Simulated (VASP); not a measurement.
# Mg3Zn (Pm-3m) in VASP: notebook

Runs on Mg3Zn. Level: PBEsol. Tasks: single point.

Everything below comes from runs of VASP 6.6.1. Logs are shortened: lines on timing, memory, paths and dates and some standing lists are left out, and cuts for length are marked.

## 1. Starting point

The structure is cubic, space group Pm-3m (No. 221). The conventional cell has a = 4.128 Å, b = 4.128 Å, c = 4.128 Å, α = 90.00°, β = 90.00°, γ = 90.00°. Mg (site symmetry 4/mmm) has 8 Mg at 2.92 Å and 4 Zn at 2.92 Å as nearest neighbours. Around Zn (site symmetry m-3m) lie 12 Mg at 2.92 Å.

The cell comes from a database or a generator and needn't be the stable form of this composition.

## 2. Single point, PBEsol

Contents of INCAR:

```
SYSTEM = Mg3Zn
PREC     = Accurate       ! precision mode
ENCUT    = 520            ! plane-wave cutoff, eV
EDIFF    = 1E-6           ! SCF threshold, eV
ISMEAR   = 0              ! smearing method
SIGMA    = 0.1            ! smearing width, eV
LREAL    = .FALSE.        ! projectors in reciprocal space
LASPH    = .TRUE.         ! aspherical terms in the spheres
NELM     = 60             ! most SCF steps
ALGO     = Normal         ! electronic algorithm
ISIF     = 2              ! what is computed and relaxed
LWAVE    = .FALSE.        ! write WAVECAR
LCHARG   = .FALSE.        ! write CHGCAR
GGA      = PS             ! functional
NBANDS   = 17             ! bands
```

Contents of KPOINTS:

```
regular mesh
0
G
  6 6 6
  0 0 0
```

Contents of POSCAR:

```
Mg3Zn
1.0
    4.1279662772      0.0000000000      0.0000000000
    0.0000000000      4.1279662772      0.0000000000
    0.0000000000      0.0000000000      4.1279662772
Mg Zn
3 1
Direct
    0.5000000000      0.5000000000      0.0000000000
    0.5000000000      0.0000000000      0.5000000000
    0.0000000000      0.5000000000      0.5000000000
    0.0000000000      0.0000000000      0.0000000000
```

Potentials or basis: VASP PAW PBE potentials, release 64 (Mg, Zn).

Command:

```bash
$ cat potpaw_PBE.64/Mg/POTCAR potpaw_PBE.64/Zn/POTCAR > POTCAR
$ mpirun -np 1 vasp_std > vasp.out
```

OUTCAR:

```text
SYSTEM = Mg3Zn
   PREC = Accurate
   ENCUT = 520
   EDIFF = 1E-6
   ISMEAR = 0
   LREAL = .FALSE.
   LASPH = .TRUE.
   NELM = 60
   ISIF = 2
   GGA = PS

 ion  position               nearest neighbor table
   1  0.500  0.500  0.000-   2 2.92   3 2.92   4 2.92   2 2.92   3 2.92   2 2.92   4 2.92   2 2.92
                             3 2.92   4 2.92   3 2.92   4 2.92
   2  0.500  0.000  0.500-   1 2.92   3 2.92   4 2.92   1 2.92   4 2.92   1 2.92   3 2.92   1 2.92
                             3 2.92   4 2.92   4 2.92   3 2.92
   3  0.000  0.500  0.500-   1 2.92   2 2.92   4 2.92   1 2.92   4 2.92   2 2.92   4 2.92   4 2.92
                             1 2.92   2 2.92   1 2.92   2 2.92
   4  0.000  0.000  0.000-   1 2.92   2 2.92   3 2.92   2 2.92   3 2.92   1 2.92   3 2.92   3 2.92
                             1 2.92   2 2.92   2 2.92   1 2.92

  LATTYP: Found a simple cubic cell.
 ALAT       =     4.1279662772

  Lattice vectors:

 A1 = (   4.1279662772,   0.0000000000,   0.0000000000)
 A2 = (   0.0000000000,   4.1279662772,   0.0000000000)
 A3 = (   0.0000000000,   0.0000000000,   4.1279662772)

Analysis of symmetry for initial positions (statically):
=====================================================================
 Subroutine PRICEL returns:
 Original cell was already a primitive cell.

 Routine SETGRP: Setting up the symmetry group for a
 simple cubic supercell.

 Subroutine GETGRP returns: Found 48 space group operations
 (whereof 48 operations were pure point group operations)
 out of a pool of 48 trial point group operations.

The static configuration has the point symmetry O_h .

Analysis of symmetry for dynamics (positions and initial velocities):
=====================================================================
 Subroutine PRICEL returns:
 Original cell was already a primitive cell.

 Routine SETGRP: Setting up the symmetry group for a
 simple cubic supercell.

 Subroutine GETGRP returns: Found 48 space group operations
 (whereof 48 operations were pure point group operations)
 out of a pool of 48 trial point group operations.

The dynamic configuration has the point symmetry O_h .

 Subroutine INISYM returns: Found 48 space group operations
 (whereof 48 operations are pure point group operations),
 and found     1 'primitive' translations

----------------------------------------------------------------------------------------

                                     Primitive cell

  volume of cell :      70.3410

  direct lattice vectors                    reciprocal lattice vectors
     4.127966277  0.000000000  0.000000000     0.242250041  0.000000000  0.000000000
     0.000000000  4.127966277  0.000000000     0.000000000  0.242250041  0.000000000
     0.000000000  0.000000000  4.127966277     0.000000000  0.000000000  0.242250041

  length of vectors
     4.127966277  4.127966277  4.127966277     0.242250041  0.242250041  0.242250041

  position of ions in fractional coordinates (direct lattice)
     0.500000000  0.500000000  0.000000000
     0.500000000  0.000000000  0.500000000
     0.000000000  0.500000000  0.500000000
     0.000000000  0.000000000  0.000000000

  ion indices of the primitive-cell ions
   primitive index   ion index
                 1           1
                 2           2
                 3           3
                 4           4

----------------------------------------------------------------------------------------

 KPOINTS: regular mesh

Automatic generation of k-mesh.
 Grid dimensions read from file:
 generate k-points for:    6    6    6

 Generating k-lattice:

  Cartesian coordinates                     Fractional coordinates (reciprocal lattice)
     0.040375007  0.000000000  0.000000000     0.166666667  0.000000000  0.000000000
     0.000000000  0.040375007  0.000000000     0.000000000  0.166666667  0.000000000
     0.000000000  0.000000000  0.040375007     0.000000000  0.000000000  0.166666667

  Length of vectors
     0.040375007  0.040375007  0.040375007

  Shift w.r.t. Gamma in fractional coordinates (k-lattice)
     0.000000000  0.000000000  0.000000000

 Subroutine IBZKPT returns following result:
 ===========================================

 Found     20 irreducible k-points:

 Following reciprocal coordinates:
            Coordinates               Weight
  0.000000  0.000000  0.000000      1.000000
  0.166667  0.000000  0.000000      6.000000
  0.333333  0.000000  0.000000      6.000000
  0.500000  0.000000  0.000000      3.000000
  0.166667  0.166667  0.000000     12.000000
  0.333333  0.166667  0.000000     24.000000
[... 12 lines left out ...]
  0.500000  0.500000  0.333333      6.000000
  0.500000  0.500000  0.500000      1.000000
   k-points           NKPTS =     20   k-points in BZ     NKDIM =     20   number of bands    NBANDS=     17
   number of dos      NEDOS =    301   number of ions     NIONS =      4
   total plane-waves  NPLWV =  32768
   dimension x,y,z NGX =    32 NGY =   32 NGZ =   32
   dimension x,y,z NGXF=    64 NGYF=   64 NGZF=   64
   ions per type =               3   1
   NGX,Y,Z   is equivalent  to a cutoff of  12.89, 12.89, 12.89 a.u.
   NGXF,Y,Z  is equivalent  to a cutoff of  25.77, 25.77, 25.77 a.u.
 SYSTEM =  Mg3Zn
   PREC   = accura    normal or accurate (medium, high low for compatibility)
   ISTART =      0    job   : 0-new  1-cont  2-samecut
   ICHARG =      2    charge: 1-file 2-atom 10-const
   ISPIN  =      1    spin polarized calculation?
   LNONCOLLINEAR =      F non collinear calculations
   LSORBIT =      F    spin-orbit coupling
   LASPH  =      T    aspherical Exc in radial PAW
   ENCUT  =  520.0 eV  38.22 Ry    6.18 a.u.   7.68  7.68  7.68*2*pi/ulx,y,z
   NELM   =     60;   NELMIN=  2; NELMDL= -5     # of ELM steps
   EDIFF  = 0.1E-05   stopping-criterion for ELM
   LREAL  =      F    real-space projection
   EDIFFG = 0.1E-04   stopping-criterion for IOM
   NSW    =      0    number of steps for IOM
   IBRION =     -1    ionic relax: 0-MD 1-quasi-New 2-CG
   NFREE  =      0    steps in history (QN), initial steepest desc. (CG)
   ISIF   =      2    stress and relaxation
   ISYM   =      2    0-nonsym 1-usesym 2-fastsym
   POTIM  = 0.5000    time-step for ionic-motion
   TEBEG  =    0.0;   TEEND  =   0.0 temperature during run
   PSTRESS=    0.0 pullay stress
   NELECT =      18.0000    total number of electrons
   NUPDOWN=      -1.0000    fix difference up-down
   EMIN   =  10.00;   EMAX   =-10.00  energy-range for DOS
   EFERMI =   0.00;   METHOD = LEGACY
   ISMEAR =     0;   SIGMA  =   0.10  broadening in eV -4-tet -1-fermi 0-gaus
   EFERMI_NEDOS =   21; number of points for ismear=-14 and -15
   IALGO  =     38    algorithm
   IMIX   =      4    mixing-type and parameters
     AMIX     =   0.40;   BMIX     =  1.00
     AMIX_MAG =   1.60;   BMIX_MAG =  1.00
  volume/ion in A,a.u.               =      17.59       118.67
  Fermi-wavevector in a.u.,A,eV,Ry     =   1.039352  1.964091 14.697742  1.080254
  Thomas-Fermi vector in A             =   2.173879
   LORBIT       =      0    0 simple, 1 ext, 2 COOP (PROOUT), +10 PAW based schemes
   GGA     = PS    functional components
   LHFCALC =     F    Hartree Fock is set to
   AEXX    =    0.0000 exact exchange contribution
   IVDW    =     0    specifies the selected vdW correction
   LEPSILON=     F    determine dielectric tensor
   LRPA    =     F    only Hartree local field effects (RPA)
 non-spin polarized calculation
 Gauss-broadening in eV      SIGMA  =   0.10
  energy-cutoff  :      520.00
  volume of cell :       70.34
 maximum number of plane-waves:      1924
 NGX is ok and might be reduce to    32
   NGX = 15   NGY = 15   NGZ = 15

 number of electron      17.9999967 magnetization

 Free energy of the ion-electron system (eV)
  ---------------------------------------------------
  ext. energy  EPLUGINS =         0.00000000
  ---------------------------------------------------
  free energy    TOTEN  =        -6.62446200 eV

  energy without entropy =       -6.61082639  energy(sigma->0) =       -6.61764420

 E-fermi :   3.4943     XC(G=0):  -9.7917

 val. band max:        3.4319804575   @ k =   0.1667   0.0000   0.0000
 cond. band min:       3.5020315576   @ k =   0.3333   0.3333   0.1667
 fundamental gap:      0.0700511000
 Fermi energy:         3.4943235654

 k-point     1 :       0.0000    0.0000    0.0000
  band No.  band energies     occupation
      1      -4.9046      2.00000
      2      -3.8134      2.00000
      3      -3.8134      2.00000
      4      -3.7251      2.00000
      5      -3.7251      2.00000
      6      -3.7251      2.00000
[... 9 lines left out ...]
     16      11.4293      0.00000
     17      11.4293      0.00000

 k-point     2 :       0.1667    0.0000    0.0000
  band No.  band energies     occupation
      1      -4.6617      2.00000
      2      -3.8094      2.00000
      3      -3.7935      2.00000
      4      -3.7348      2.00000
      5      -3.7348      2.00000
      6      -3.7238      2.00000
[... 9 lines left out ...]
     16      11.3131      0.00000
     17      11.3636      0.00000

 k-point     3 :       0.3333    0.0000    0.0000
  band No.  band energies     occupation
      1      -4.0200      2.00000
      2      -3.8016      2.00000
      3      -3.7538      2.00000
      4      -3.7538      2.00000
      5      -3.7212      2.00000
      6      -3.6703      2.00000
[... 9 lines left out ...]
     16      10.5139      0.00000
     17      11.9473      0.00000

 k-point     4 :       0.5000    0.0000    0.0000
  band No.  band energies     occupation
      1      -3.8328      2.00000
      2      -3.7977      2.00000
      3      -3.7632      2.00000
      4      -3.7632      2.00000
      5      -3.7200      2.00000
      6      -2.8571      2.00000
[... 9 lines left out ...]
     16      12.4987      0.00000
     17      13.3885      0.00000
[... 263 lines left out ...]
      1      -3.8358      2.00000
      2      -3.8163      2.00000
      3      -3.8008      2.00000
      4      -3.6985      2.00000
      5      -3.6756      2.00000
      6      -1.1654      2.00000
[... 9 lines left out ...]
     16      13.5231      0.00000
     17      14.2568      0.00000

 k-point    19 :       0.5000    0.5000    0.3333
  band No.  band energies     occupation
      1      -3.8463      2.00000
      2      -3.8165      2.00000
      3      -3.8165      2.00000
      4      -3.6872      2.00000
      5      -3.6584      2.00000
      6      -0.4188      2.00000
[... 9 lines left out ...]
     16      14.4026      0.00000
     17      14.5203      0.00000

 k-point    20 :       0.5000    0.5000    0.5000
  band No.  band energies     occupation
      1      -3.8354      2.00000
      2      -3.8354      2.00000
      3      -3.8354      2.00000
      4      -3.6584      2.00000
      5      -3.6584      2.00000
      6       0.3314      2.00000
[... 9 lines left out ...]
     16      16.6059      0.00000
     17      17.1791      0.00000

------------------------ aborting loop because EDIFF is reached ----------------------------------------

  FORCE on cell =-STRESS in cart. coord.  units (eV):
  Direction    XX          YY          ZZ          XY          YZ          ZX
  --------------------------------------------------------------------------------------
  -------------------------------------------------------------------------------------
  Total        2.8259215      2.8259215      2.8259215      0.0000000      0.0000000     -0.0000000
  in kB       64.3668505     64.3668505     64.3668505      0.0000000      0.0000000     -0.0000000
  external PRESSURE =      64.3668505 kB  Pullay stress =       0.0000000 kB

 VOLUME and BASIS-vectors are now :
 -----------------------------------------------------------------------------
  energy-cutoff  :      520.00
  volume of cell :       70.34
      direct lattice vectors                 reciprocal lattice vectors
     4.127966277  0.000000000  0.000000000     0.242250041  0.000000000  0.000000000
     0.000000000  4.127966277  0.000000000     0.000000000  0.242250041  0.000000000
     0.000000000  0.000000000  4.127966277     0.000000000  0.000000000  0.242250041

 POSITION                                       TOTAL-FORCE (eV/Angst)
 -----------------------------------------------------------------------------------
      2.06398      2.06398      0.00000         0.000000      0.000000      0.000000
      2.06398      0.00000      2.06398         0.000000      0.000000      0.000000
      0.00000      2.06398      2.06398         0.000000      0.000000      0.000000
      0.00000      0.00000      0.00000         0.000000      0.000000      0.000000
 -----------------------------------------------------------------------------------
    total drift:                                0.000000      0.000000      0.000000

  FREE ENERGIE OF THE ION-ELECTRON SYSTEM (eV)
  ---------------------------------------------------
  free  energy   TOTEN  =        -6.6244620017 eV

  energy  without entropy=       -6.6108263917  energy(sigma->0) =       -6.61764420
```

Wall time 8 s (1 thread of Intel Xeon 6975P-C (Granite Rapids), shared host); peak memory 0.17 GiB.

What came out:

```
Free energy            : -6.6245 eV
Pressure               : 6.4 GPa
Band gap on the k mesh : none (metal or under the smearing width)
```

Caveat: the PAW data sets were made with another functional, which shifts forces and pressure a little.

(Continued in part 2 of 2.)
